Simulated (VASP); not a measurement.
# LuBi (Fm-3m) in VASP: notebook

Runs on LuBi. Level: PBE. Tasks: single point.

Program: VASP 6.6.1. These are calculated values, not measurements. Logs are shortened: lines on timing, memory, paths and dates and some standing lists are left out, and cuts for length are marked.

**1. The crystal as given**

Symmetry: Fm-3m, No. 225, cubic system. Conventional cell: a = 6.204 Å, b = 6.204 Å, c = 6.204 Å, α = 90.00°, β = 90.00°, γ = 90.00°. Lu (site symmetry m-3m) is surrounded by 6 Bi at 3.10 Å. Bi (site symmetry m-3m) has 6 Lu at 3.10 Å as nearest neighbours.

The cell comes from a database or a generator and needn't be the stable form of this composition.

**2. Single point, PBE**

The input, INCAR:

```
SYSTEM = LuBi
  PREC = Accurate
  ENCUT = 520
  EDIFF = 1E-7
  ISMEAR = 1
  SIGMA = 0.0834
  LREAL = .False.
  LASPH = .True.
  NELM = 100
  ALGO = Normal
  ISIF = 2
  LWAVE = .False.
  LCHARG = .False.
  GGA = PE
  NBANDS = 27
```

The input, KPOINTS:

```
regular mesh
0
Gamma
  4 4 4
  0 0 0
```

The input, POSCAR:

```
LuBi
1.0
    0.0000000000      3.1019700000      3.1019700000
    3.1019700000      0.0000000000      3.1019700000
    3.1019700000      3.1019700000      0.0000000000
Lu Bi
1 1
Direct
    0.5000000000      0.5000000000      0.5000000000
    0.0000000000      0.0000000000      0.0000000000
```

Potentials or basis: VASP PAW PBE potentials, release 64 (Lu, Bi_d).

Started as:

```bash
> cat potpaw_PBE.64/Lu/POTCAR potpaw_PBE.64/Bi_d/POTCAR > POTCAR
> mpirun -np 1 vasp_std > vasp.out
```

OUTCAR:

```text
SYSTEM = LuBi
   PREC = Accurate
   ENCUT = 520
   EDIFF = 1E-7
   ISMEAR = 1
   LREAL = .False.
   LASPH = .True.
   NELM = 100
   ISIF = 2
   GGA = PE

 ion  position               nearest neighbor table
   1  0.500  0.500  0.500-   2 3.10   2 3.10   2 3.10   2 3.10   2 3.10   2 3.10
   2  0.000  0.000  0.000-   1 3.10   1 3.10   1 3.10   1 3.10   1 3.10   1 3.10

  LATTYP: Found a face centered cubic cell.
 ALAT       =     6.2039400000

  Lattice vectors:

 A1 = (   0.0000000000,   3.1019700000,   3.1019700000)
 A2 = (   3.1019700000,   0.0000000000,   3.1019700000)
 A3 = (   3.1019700000,   3.1019700000,   0.0000000000)

Analysis of symmetry for initial positions (statically):
=====================================================================
 Subroutine PRICEL returns:
 Original cell was already a primitive cell.

 Routine SETGRP: Setting up the symmetry group for a
 face centered cubic supercell.

 Subroutine GETGRP returns: Found 48 space group operations
 (whereof 48 operations were pure point group operations)
 out of a pool of 48 trial point group operations.

The static configuration has the point symmetry O_h .

Analysis of symmetry for dynamics (positions and initial velocities):
=====================================================================
 Subroutine PRICEL returns:
 Original cell was already a primitive cell.

 Routine SETGRP: Setting up the symmetry group for a
 face centered cubic supercell.

 Subroutine GETGRP returns: Found 48 space group operations
 (whereof 48 operations were pure point group operations)
 out of a pool of 48 trial point group operations.

The dynamic configuration has the point symmetry O_h .

 Subroutine INISYM returns: Found 48 space group operations
 (whereof 48 operations are pure point group operations),
 and found     1 'primitive' translations

----------------------------------------------------------------------------------------

                                     Primitive cell

  volume of cell :      59.6957

  direct lattice vectors                    reciprocal lattice vectors
     0.000000000  3.101970000  3.101970000    -0.161187890  0.161187890  0.161187890
     3.101970000  0.000000000  3.101970000     0.161187890 -0.161187890  0.161187890
     3.101970000  3.101970000  0.000000000     0.161187890  0.161187890 -0.161187890

  length of vectors
     4.386848044  4.386848044  4.386848044     0.279185616  0.279185616  0.279185616

  position of ions in fractional coordinates (direct lattice)
     0.500000000  0.500000000  0.500000000
     0.000000000  0.000000000  0.000000000

  ion indices of the primitive-cell ions
   primitive index   ion index
                 1           1
                 2           2

----------------------------------------------------------------------------------------

 KPOINTS: regular mesh

Automatic generation of k-mesh.
 Grid dimensions read from file:
 generate k-points for:    4    4    4

 Generating k-lattice:

  Cartesian coordinates                     Fractional coordinates (reciprocal lattice)
    -0.040296973  0.040296973  0.040296973     0.250000000  0.000000000  0.000000000
     0.040296973 -0.040296973  0.040296973     0.000000000  0.250000000  0.000000000
     0.040296973  0.040296973 -0.040296973     0.000000000  0.000000000  0.250000000

  Length of vectors
     0.069796404  0.069796404  0.069796404

  Shift w.r.t. Gamma in fractional coordinates (k-lattice)
     0.000000000  0.000000000  0.000000000

 Subroutine IBZKPT returns following result:
 ===========================================

 Found      8 irreducible k-points:

 Following reciprocal coordinates:
            Coordinates               Weight
  0.000000  0.000000  0.000000      1.000000
  0.250000  0.000000  0.000000      8.000000
  0.500000  0.000000  0.000000      4.000000
  0.250000  0.250000  0.000000      6.000000
  0.500000  0.250000  0.000000     24.000000
 -0.250000  0.250000  0.000000     12.000000
  0.500000  0.500000  0.000000      3.000000
 -0.250000  0.500000  0.250000      6.000000
   k-points           NKPTS =      8   k-points in BZ     NKDIM =      8   number of bands    NBANDS=     27
   number of dos      NEDOS =    301   number of ions     NIONS =      2
   total plane-waves  NPLWV =  46656
   dimension x,y,z NGX =    36 NGY =   36 NGZ =   36
   dimension x,y,z NGXF=    72 NGYF=   72 NGZF=   72
   ions per type =               1   1
   NGX,Y,Z   is equivalent  to a cutoff of  13.64, 13.64, 13.64 a.u.
   NGXF,Y,Z  is equivalent  to a cutoff of  27.29, 27.29, 27.29 a.u.
 SYSTEM =  LuBi
   PREC   = accura    normal or accurate (medium, high low for compatibility)
   ISTART =      0    job   : 0-new  1-cont  2-samecut
   ICHARG =      2    charge: 1-file 2-atom 10-const
   ISPIN  =      1    spin polarized calculation?
   LNONCOLLINEAR =      F non collinear calculations
   LSORBIT =      F    spin-orbit coupling
   LASPH  =      T    aspherical Exc in radial PAW
   ENCUT  =  520.0 eV  38.22 Ry    6.18 a.u.   8.16  8.16  8.16*2*pi/ulx,y,z
   NELM   =    100;   NELMIN=  2; NELMDL= -5     # of ELM steps
   EDIFF  = 0.1E-06   stopping-criterion for ELM
   LREAL  =      F    real-space projection
   EDIFFG = 0.1E-05   stopping-criterion for IOM
   NSW    =      0    number of steps for IOM
   IBRION =     -1    ionic relax: 0-MD 1-quasi-New 2-CG
   NFREE  =      0    steps in history (QN), initial steepest desc. (CG)
   ISIF   =      2    stress and relaxation
   ISYM   =      2    0-nonsym 1-usesym 2-fastsym
   POTIM  = 0.5000    time-step for ionic-motion
   TEBEG  =    0.0;   TEEND  =   0.0 temperature during run
   PSTRESS=    0.0 pullay stress
   NELECT =      40.0000    total number of electrons
   NUPDOWN=      -1.0000    fix difference up-down
   EMIN   =  10.00;   EMAX   =-10.00  energy-range for DOS
   EFERMI =   0.00;   METHOD = LEGACY
   ISMEAR =     1;   SIGMA  =   0.08  broadening in eV -4-tet -1-fermi 0-gaus
   EFERMI_NEDOS =   21; number of points for ismear=-14 and -15
   IALGO  =     38    algorithm
   IMIX   =      4    mixing-type and parameters
     AMIX     =   0.40;   BMIX     =  1.00
     AMIX_MAG =   1.60;   BMIX_MAG =  1.00
  volume/ion in A,a.u.               =      29.85       201.42
  Fermi-wavevector in a.u.,A,eV,Ry     =   1.432564  2.707153 27.922398  2.052238
  Thomas-Fermi vector in A             =   2.552177
   LORBIT       =      0    0 simple, 1 ext, 2 COOP (PROOUT), +10 PAW based schemes
   GGA     = PE    functional components
   LHFCALC =     F    Hartree Fock is set to
   AEXX    =    0.0000 exact exchange contribution
   IVDW    =     0    specifies the selected vdW correction
   LEPSILON=     F    determine dielectric tensor
   LRPA    =     F    only Hartree local field effects (RPA)
 non-spin polarized calculation
 Methfessel and Paxton  Order N= 1 SIGMA  =   0.08
  energy-cutoff  :      520.00
  volume of cell :       59.70
 maximum number of plane-waves:      1639
 NGX is ok and might be reduce to    36
   NGX = 17   NGY = 17   NGZ = 17

 number of electron      40.0000003 magnetization

 Free energy of the ion-electron system (eV)
  ---------------------------------------------------
  ext. energy  EPLUGINS =         0.00000000
  ---------------------------------------------------
  free energy    TOTEN  =        -9.78241013 eV

  energy without entropy =       -9.78263692  energy(sigma->0) =       -9.78248573

 E-fermi :   4.8544     XC(G=0): -10.3763

 val. band max:        4.7841507474   @ k =   0.5000   0.5000   0.0000
 cond. band min:       5.4135058905   @ k =   0.2500   0.2500   0.0000
 fundamental gap:      0.6293551432
 Fermi energy:         4.8543616632

 k-point     1 :       0.0000    0.0000    0.0000
  band No.  band energies     occupation
      1     -51.7532      2.00000
      2     -22.4014      2.00000
      3     -22.4014      2.00000
      4     -22.4014      2.00000
      5     -16.9371      2.00000
      6     -16.9371      2.00000
[... 19 lines left out ...]
     26       7.1751      0.00000
     27      11.4156      0.00000

 k-point     2 :       0.2500    0.0000    0.0000
  band No.  band energies     occupation
      1     -51.7528      2.00000
      2     -22.4265      2.00000
      3     -22.4106      2.00000
      4     -22.4106      2.00000
      5     -16.9194      2.00000
      6     -16.9194      2.00000
[... 19 lines left out ...]
     26      10.3924      0.00000
     27      12.3576      0.00000

 k-point     3 :       0.5000    0.0000    0.0000
  band No.  band energies     occupation
      1     -51.7523      2.00000
      2     -22.4515      2.00000
      3     -22.4198      2.00000
      4     -22.4198      2.00000
      5     -16.9020      2.00000
      6     -16.9020      2.00000
[... 19 lines left out ...]
     26      11.1120      0.00000
     27      12.6057      0.00000

 k-point     4 :       0.2500    0.2500    0.0000
  band No.  band energies     occupation
      1     -51.7526      2.00000
      2     -22.4315      2.00000
      3     -22.4097      2.00000
      4     -22.4097      2.00000
      5     -16.9323      2.00000
      6     -16.9166      2.00000
[... 19 lines left out ...]
     26      10.8328      0.00000
     27      13.5556      0.00000

 k-point     5 :       0.5000    0.2500    0.0000
  band No.  band energies     occupation
      1     -51.7523      2.00000
      2     -22.4403      2.00000
      3     -22.4242      2.00000
      4     -22.4187      2.00000
      5     -16.9204      2.00000
      6     -16.9146      2.00000
[... 19 lines left out ...]
     26       9.9300      0.00000
     27      12.9695      0.00000

 k-point     6 :      -0.2500    0.2500    0.0000
  band No.  band energies     occupation
      1     -51.7524      2.00000
      2     -22.4407      2.00000
      3     -22.4197      2.00000
      4     -22.4196      2.00000
      5     -16.9236      2.00000
      6     -16.9016      2.00000
[... 19 lines left out ...]
     26      11.5927      0.00000
     27      12.8892      0.00000

 k-point     7 :       0.5000    0.5000    0.0000
  band No.  band energies     occupation
      1     -51.7522      2.00000
      2     -22.4401      2.00000
      3     -22.4175      2.00000
      4     -22.4175      2.00000
      5     -16.9387      2.00000
      6     -16.9274      2.00000
[... 19 lines left out ...]
     26       9.6718      0.00000
     27      15.4370      0.00000

 k-point     8 :      -0.2500    0.5000    0.2500
  band No.  band energies     occupation
      1     -51.7521      2.00000
      2     -22.4291      2.00000
      3     -22.4291      2.00000
      4     -22.4281      2.00000
      5     -16.9359      2.00000
      6     -16.9086      2.00000
[... 19 lines left out ...]
     26      11.9150      0.00000
     27      12.9664      0.00000

------------------------ aborting loop because EDIFF is reached ----------------------------------------

  FORCE on cell =-STRESS in cart. coord.  units (eV):
  Direction    XX          YY          ZZ          XY          YZ          ZX
  --------------------------------------------------------------------------------------
  -------------------------------------------------------------------------------------
  Total        0.3574724      0.3574724      0.3574724     -0.0000000      0.0000000     -0.0000000
  in kB        9.5942348      9.5942348      9.5942348     -0.0000000      0.0000000     -0.0000000
  external PRESSURE =       9.5942348 kB  Pullay stress =       0.0000000 kB

 VOLUME and BASIS-vectors are now :
 -----------------------------------------------------------------------------
  energy-cutoff  :      520.00
  volume of cell :       59.70
      direct lattice vectors                 reciprocal lattice vectors
     0.000000000  3.101970000  3.101970000    -0.161187890  0.161187890  0.161187890
     3.101970000  0.000000000  3.101970000     0.161187890 -0.161187890  0.161187890
     3.101970000  3.101970000  0.000000000     0.161187890  0.161187890 -0.161187890

 POSITION                                       TOTAL-FORCE (eV/Angst)
 -----------------------------------------------------------------------------------
      3.10197      3.10197      3.10197        -0.000000      0.000000      0.000000
      0.00000      0.00000      0.00000         0.000000     -0.000000     -0.000000
 -----------------------------------------------------------------------------------
    total drift:                                0.000000      0.000000      0.000000

  FREE ENERGIE OF THE ION-ELECTRON SYSTEM (eV)
  ---------------------------------------------------
  free  energy   TOTEN  =        -9.7824101301 eV

  energy  without entropy=       -9.7826369179  energy(sigma->0) =       -9.78248573
```

Run time: 22 s. Hardware: 1 thread of Intel Xeon Platinum 8488C (Sapphire Rapids), shared host; peak memory 0.21 GiB.

Results:

- Free energy: -9.7824 eV
- Pressure: 1.0 GPa
- Band gap on the k mesh: none (metal or under the smearing width)

Levels at points of the mesh, in eV from the Fermi level:
```
           k point  band 18  band 19  band 20  band 21  band 22  band 23
(0.00, 0.00, 0.00)     1.21     1.21     1.21     1.49     1.49     1.49
(0.50, 0.00, 0.00)    -4.56    -1.49    -1.49     3.00     3.17     3.17
(0.50, 0.50, 0.00)    -3.05    -0.62    -0.62    -0.07     1.69     3.11
```

Caveat: the k mesh is coarse (spacing up to 0.44 Å⁻¹), so the values aren't converged; spin-orbit coupling is left out, which moves the levels of the heavy elements.

**3. Single point, PBE**

The input, INCAR:

```
SYSTEM = LuBi
  PREC = Accurate
  ENCUT = 520
  EDIFF = 1E-6
  ISMEAR = 1
  SIGMA = 0.1
  LREAL = .False.
  LASPH = .True.
  NELM = 100
  ALGO = Fast
  ISIF = 2
  LWAVE = .False.
  LCHARG = .False.
  GGA = PE
  NBANDS = 27
```

The input, KPOINTS:

```
regular mesh
0
Gamma
  2 2 2
  0 0 0
```

POSCAR is that of step 2.

Potentials or basis: VASP PAW PBE potentials, release 64 (Lu, Bi_d).

Started as:

```bash
> cat potpaw_PBE.64/Lu/POTCAR potpaw_PBE.64/Bi_d/POTCAR > POTCAR
> mpirun -np 1 vasp_std > vasp.out
```

OUTCAR:

```text
SYSTEM = LuBi
   PREC = Accurate
   ENCUT = 520
   EDIFF = 1E-6
   ISMEAR = 1
   LREAL = .False.
   LASPH = .True.
   NELM = 100
   ISIF = 2
   GGA = PE

 ion  position               nearest neighbor table
   1  0.500  0.500  0.500-   2 3.10   2 3.10   2 3.10   2 3.10   2 3.10   2 3.10
   2  0.000  0.000  0.000-   1 3.10   1 3.10   1 3.10   1 3.10   1 3.10   1 3.10

  LATTYP: Found a face centered cubic cell.
 ALAT       =     6.2039400000

  Lattice vectors:

 A1 = (   0.0000000000,   3.1019700000,   3.1019700000)
 A2 = (   3.1019700000,   0.0000000000,   3.1019700000)
[... 255 lines left out ...]

  FORCE on cell =-STRESS in cart. coord.  units (eV):
  Direction    XX          YY          ZZ          XY          YZ          ZX
  --------------------------------------------------------------------------------------
  -------------------------------------------------------------------------------------
  Total       -0.5412285     -0.5412285     -0.5412285      0.0000000      0.0000000     -0.0000000
  in kB      -14.5260800    -14.5260800    -14.5260800      0.0000000      0.0000000     -0.0000000
  external PRESSURE =     -14.5260800 kB  Pullay stress =       0.0000000 kB

 VOLUME and BASIS-vectors are now :
 -----------------------------------------------------------------------------
  energy-cutoff  :      520.00
  volume of cell :       59.70
      direct lattice vectors                 reciprocal lattice vectors
     0.000000000  3.101970000  3.101970000    -0.161187890  0.161187890  0.161187890
     3.101970000  0.000000000  3.101970000     0.161187890 -0.161187890  0.161187890
     3.101970000  3.101970000  0.000000000     0.161187890  0.161187890 -0.161187890

 POSITION                                       TOTAL-FORCE (eV/Angst)
 -----------------------------------------------------------------------------------
      3.10197      3.10197      3.10197        -0.000000     -0.000000      0.000000
      0.00000      0.00000      0.00000         0.000000      0.000000     -0.000000
 -----------------------------------------------------------------------------------
    total drift:                                0.000000      0.000000      0.000000

  FREE ENERGIE OF THE ION-ELECTRON SYSTEM (eV)
  ---------------------------------------------------
  free  energy   TOTEN  =        -8.6324471006 eV

  energy  without entropy=       -8.6346213151  energy(sigma->0) =       -8.63317184
```

OSZICAR:

```text
N       E                     dE             d eps       ncg     rms          rms(c)
DAV:   1     0.280922891210E+03    0.28092E+03   -0.17545E+04   216   0.445E+03
DAV:   2     0.209585958021E+02   -0.25996E+03   -0.25402E+03   170   0.602E+02
DAV:   3    -0.671428829758E+01   -0.27673E+02   -0.27467E+02   201   0.138E+02
[... 23 lines left out ...]
RMM:  27    -0.863245457139E+01    0.35328E-05   -0.71329E-06   144   0.824E-03    0.689E-02
RMM:  28    -0.863245163606E+01    0.29353E-05   -0.55221E-06   150   0.855E-03    0.650E-02
RMM:  29    -0.863244923178E+01    0.24043E-05   -0.34549E-06   123   0.660E-03    0.613E-02
RMM:  30    -0.863244751939E+01    0.17124E-05   -0.22255E-06   124   0.581E-03    0.583E-02
RMM:  31    -0.863244710063E+01    0.41876E-06   -0.13774E-06    92   0.407E-03
   1 F= -.86324471E+01 E0= -.86331718E+01  d E =0.217421E-02
```

Wall time 32 s (1 thread of Intel Xeon Platinum 8488C (Sapphire Rapids), shared host); peak memory 0.21 GiB.

What came out:

```
Free energy            : -8.6324 eV
Pressure               : -1.5 GPa
Band gap on the k mesh : none (metal or under the smearing width)
```

Caveat: the k mesh is coarse (spacing up to 0.88 Å⁻¹), so the values aren't converged; spin-orbit coupling is left out, which moves the levels of the heavy elements.
